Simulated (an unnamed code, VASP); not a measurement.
# Cross-check of BP between VASP and the unnamed code, part 3 of 3

Aim: how closely do two programs agree when they are given the same cell, functional and k mesh? The cell is taken from a series of runs on this material, whose earlier steps may have relaxed, scaled, displaced or heated it; both programs get it as it stands.

VASP 6.6.1 and the unnamed code.

So far: Set-up; the unnamed code: zone-centre phonons, PBE, pair 1; VASP: zone-centre phonons, PBE, pair 1; Differences.

### Step 5. VASP: zone-centre phonons, PBE, pair 2

Level of this step: PBE; plane waves and PAW (B, P) (VASP).

Second derivatives magnify differences that forces hide, and they need a tight electronic threshold. The cell compared in this pair holds 25.00 Å³, against 24.63 Å³ for the pair before.

Contents of INCAR:

```
SYSTEM = BP
PREC = Accurate
ENCUT = 500
EDIFF = 1E-08
NELM = 120
ISMEAR = 0
SIGMA = 0.01
LREAL = .FALSE.
ALGO = Normal
GGA = PE
NBANDS = 10
LORBIT = 11
LWAVE = .FALSE.
LCHARG = .FALSE.
ISIF = 2
IBRION = 8
LEPSILON = .TRUE.
LASPH = .TRUE.
GGA_COMPAT = .FALSE.
EFERMI = MIDGAP
KPAR = 2
```

Contents of POSCAR:

```
BP
1.0
    0.0000000000      2.3650696859      2.2349221554
    2.3650696859      0.0000000000      2.2349221554
    2.3650696859      2.3650696859      0.0000000000
B P
1 1
Direct
    0.0000000000      0.0000000000      0.0000000000
    0.7500000000      0.7500000000      0.7500000000
```

Contents of KPOINTS:

```
Automatic mesh
0
Gamma
12 12 12
0 0 0
```

PAW data sets: B and P (PBE family, release 64).

Command:

```console
$ mpirun -np 2 vasp_std
```

Numbers of over 12 decimals in the logs are rounded to 6 here.

Output:

```text
[... set-up lines as in an earlier step ...]
 entering main loop
       N       E                     dE             d eps       ncg     rms          rms(c)
DAV:   1     0.951093841098E+01    0.95109E+01   -0.39103E+03  3260   0.694E+02
DAV:   2    -0.127702663185E+02   -0.22281E+02   -0.21095E+02  4512   0.108E+02
DAV:   3    -0.134115523196E+02   -0.64129E+00   -0.63952E+00  4140   0.169E+01
DAV:   4    -0.134142043594E+02   -0.26520E-02   -0.26518E-02  4014   0.120E+00
[...]
DAV:  14    -0.128470727982E+02   -0.78336E-07   -0.35132E-08  3730   0.115E-03    0.220E-04
DAV:  15    -0.128470727687E+02    0.29569E-07   -0.28043E-09  1992   0.353E-04    0.558E-04
DAV:  16    -0.128470727717E+02   -0.30683E-08   -0.65818E-10  1832   0.139E-04
   1 F= -.12847073E+02 E0= -.12847073E+02  d E =0.000000E+00
 Linear response reoptimize wavefunctions to high precision
DAV:   1    -0.128470727711E+02    0.63494E-09   -0.41100E-11  2060   0.424E-05
DAV:   2    -0.128470727711E+02   -0.45475E-11   -0.23505E-12  1786   0.120E-05
 Linear response G [H, r] |phi>, progress :
  Direction:   1
[...]
RMM:  11    -0.414535366401E-01    0.33735E-08   -0.54599E-09 16263   0.883E-06    0.329E-07
 first order change of Fermi-energy   0.20111E-04
 force on displaced ion       2 direction 1 : -16.273  -0.000  -0.000
 Born effective charge ion    2 direction 1 :   0.240   0.000   0.000
 Linear response progress:
  Degree of freedom:   4/  4
       N       E                     dE             d eps       ncg     rms          rms(c)
RMM:   1    -0.427326389342E-01   -0.42733E-01    0.90633E-03 13080   0.140E+00
RMM:   2    -0.406158236627E-01    0.21168E-02   -0.81907E-04  8709   0.214E-01    0.133E-01
RMM:   3    -0.405597332720E-01    0.56090E-04   -0.20510E-05  9236   0.352E-02    0.768E-02
RMM:   4    -0.407149205891E-01   -0.15519E-03   -0.19140E-05  9106   0.359E-02    0.780E-03
[...]
RMM:   9    -0.406834806303E-01    0.49583E-07    0.30533E-09  9659   0.438E-05    0.701E-06
RMM:  10    -0.406834960404E-01   -0.15410E-07   -0.54267E-09 10093   0.821E-06    0.107E-06
RMM:  11    -0.406835031712E-01   -0.71308E-08    0.15291E-09  8590   0.677E-06    0.216E-07
 first order change of Fermi-energy   0.39682E-03
 force on displaced ion       2 direction 3 :   0.000   0.000 -16.804
 Born effective charge ion    2 direction 3 :   0.000   0.000   0.324
 Born effective charges drift removed
 Linear response finished
```

From OUTCAR (step 5):

```text
  Total       -2.0891225     -2.0891225     -0.0237916      0.0000000      0.0000000      0.0000000
  in kB     -133.8733720   -133.8733720     -1.5245923      0.0000000      0.0000000      0.0000000
  external PRESSURE =     -89.7571121 kB  Pullay stress =       0.0000000 kB

 POSITION                                       TOTAL-FORCE (eV/Angst)
 -----------------------------------------------------------------------------------
      0.00000      0.00000      0.00000        -0.000000     -0.000000     -0.000000
      3.54760      3.54760      3.35238         0.000000      0.000000      0.000000
 -----------------------------------------------------------------------------------
    total drift:                               -0.000000     -0.000000      0.000000

 MACROSCOPIC STATIC DIELECTRIC TENSOR (including local field effects in DFT)
 ------------------------------------------------------
           9.628109     0.000000     0.000000
          -0.000000     9.628109    -0.000000
           0.000000     0.000000     8.752153
 ------------------------------------------------------

 MACROSCOPIC STATIC DIELECTRIC TENSOR IONIC CONTRIBUTION
 ------------------------------------------------------
           0.025599     0.000000     0.000000
           0.000000     0.025599     0.000000
           0.000000     0.000000     0.045700
 ------------------------------------------------------

[... 1 part as in an earlier step ...]

[... 1 further part left out ...]
```

### Step 6. The unnamed code: zone-centre phonons, PBE, pair 2

The same cell, functional and mesh now go to the unnamed code, which takes its cutoff from its data sets.

The cell is taken from a series of runs on this material, whose earlier steps may have relaxed, scaled, displaced or heated it; both programs get it as it stands.

Contents of input.yaml:

```yaml
crystal:
  lattice:
    - [0.0, 2.3650696859, 2.2349221554]
    - [2.3650696859, 0.0, 2.2349221554]
    - [2.3650696859, 2.3650696859, 0.0]
  atoms:
    - { symbol: B, position: [0.0, 0.0, 0.0] }
    - { symbol: P, position: [0.75, 0.75, 0.75] }
kpoints:
  mp_grid: { grid: [12, 12, 12] }
hamiltonian:
  xc: pbe
  pseudopotentials: { kind: paw, paw: { folder: soft_1 } }
scf:
  occupations: { method: fixed }
output:
  eigenvalues: true
phonons:
  method: dfpt
  dielectric: true
  rigid_motions: translations
```

Command:

```console
$ dft run input.yaml --threads 4 --pin off --max-ram 10240MiB --backend cpu --events-out ev --progress --plain --runs-dir out
```

Output:

```text
[...]
Crystal: 2 atoms, lattice volume = 25.002 Å³
Basis set: ecut = 420 eV, 515 PW (Γ), exchange–correlation on 48×48×48 points (8 copies of the dense FFT grid, shifted against one another)
Bands: 8, of which v1, the nominal top of the filled ones, is band 4 counted from 1 (3 counted from 0)
Symmetry: 8 space group operations
k-points: 868 of 1728 (irreducible under 1 space group operation, time reversal used)
[...]
optical modes at Γ + LO–TO along q̂ = [1.0000, 0.0000, 0.0000]:
      ω (cm⁻¹)  modes    IR ((D/Å)²/amu)
[...]
optical modes at Γ + LO–TO along q̂ = [0.0000, 1.0000, 0.0000]:
      ω (cm⁻¹)  modes    IR ((D/Å)²/amu)
[...]
745.47      1             0.1935
        756.04      1             0.3377
  optical modes at Γ + LO–TO along q̂ = [0.0000, 0.0000, 1.0000]:
      ω (cm⁻¹)  modes    IR ((D/Å)²/amu)
        744.31      2             0.3870
        758.22      1             0.3377
[key lines of the parts left out:]
SCF converged after 8 iterations
Free energy (F): -912.365695 eV
Fermi energy:    8.682154 eV
```

Wall time 32 s (4 threads of Arm Neoverse V2, shared host); peak memory 1 GiB.

### Step 7. Differences

The two programs side by side:

| quantity | unnamed code | VASP | difference |
| --- | --- | --- | --- |
| ε∞ xx | 9.58 | 9.63 | -0.55 % |
| ε∞ yy | 9.58 | 9.63 | -0.55 % |
| ε∞ zz | 8.70 | 8.75 | -0.57 % |
| Born charge of B1 (mean of the diagonal) (e) | -0.29 | -0.27 | -0.02 |
| Born charge of P2 (mean of the diagonal) (e) | 0.29 | 0.27 | +0.02 |
| optical mode 1 to 2 (cm⁻¹) | 744.3 | 743.2 | +0.15 % |
| optical mode 3 (cm⁻¹) | 756.0 | 755.1 | +0.12 % |

Modes are paired by rising frequency, not by their patterns, so a pair may set unlike modes beside each other; they are those without the splitting of longitudinal modes.

### Step 8. Results

- r.m.s. difference of the optical zone-centre modes, each program's sorted by frequency (zone-centre phonons, PBE, pair 1): 1.1 cm⁻¹
- difference in ε∞ zz (zone-centre phonons, PBE, pair 1): -0.6 %
- r.m.s. difference of the optical zone-centre modes, each program's sorted by frequency (zone-centre phonons, PBE, pair 2): 1.0 cm⁻¹
- difference in ε∞ zz (zone-centre phonons, PBE, pair 2): -0.6 %

**Reading.** The r.m.s. difference of the optical zone-centre modes, each program's sorted by frequency is 1.1 cm⁻¹ (zone-centre phonons, PBE, pair 1). Among the rows given in per cent, the largest difference of the zone-centre phonons, PBE, pair 1 pair is in ε∞ zz, -0.6 %. Among the rows given in per cent, the largest difference of the zone-centre phonons, PBE, pair 2 pair is in ε∞ zz, -0.6 %. Such differences can come from data sets, numerical settings and the points named under the comparisons, not from the functional's error against experiment.

[Lines on the potential files, build, host, timing and source positions are cut from VASP's logs without a mark.]

[Logs are printed without paths, hosts, clocks, repeated set-up lines and the standing remarks that a program may print on its own settings, such as how far it seeks lower states.]

[Hosts, paths, dates, database ids (printed as entryN), source tags and the programs' standing remarks are cut or masked in the printed files.]

[VASP runs that did not converge can be left out without a line of their own.]
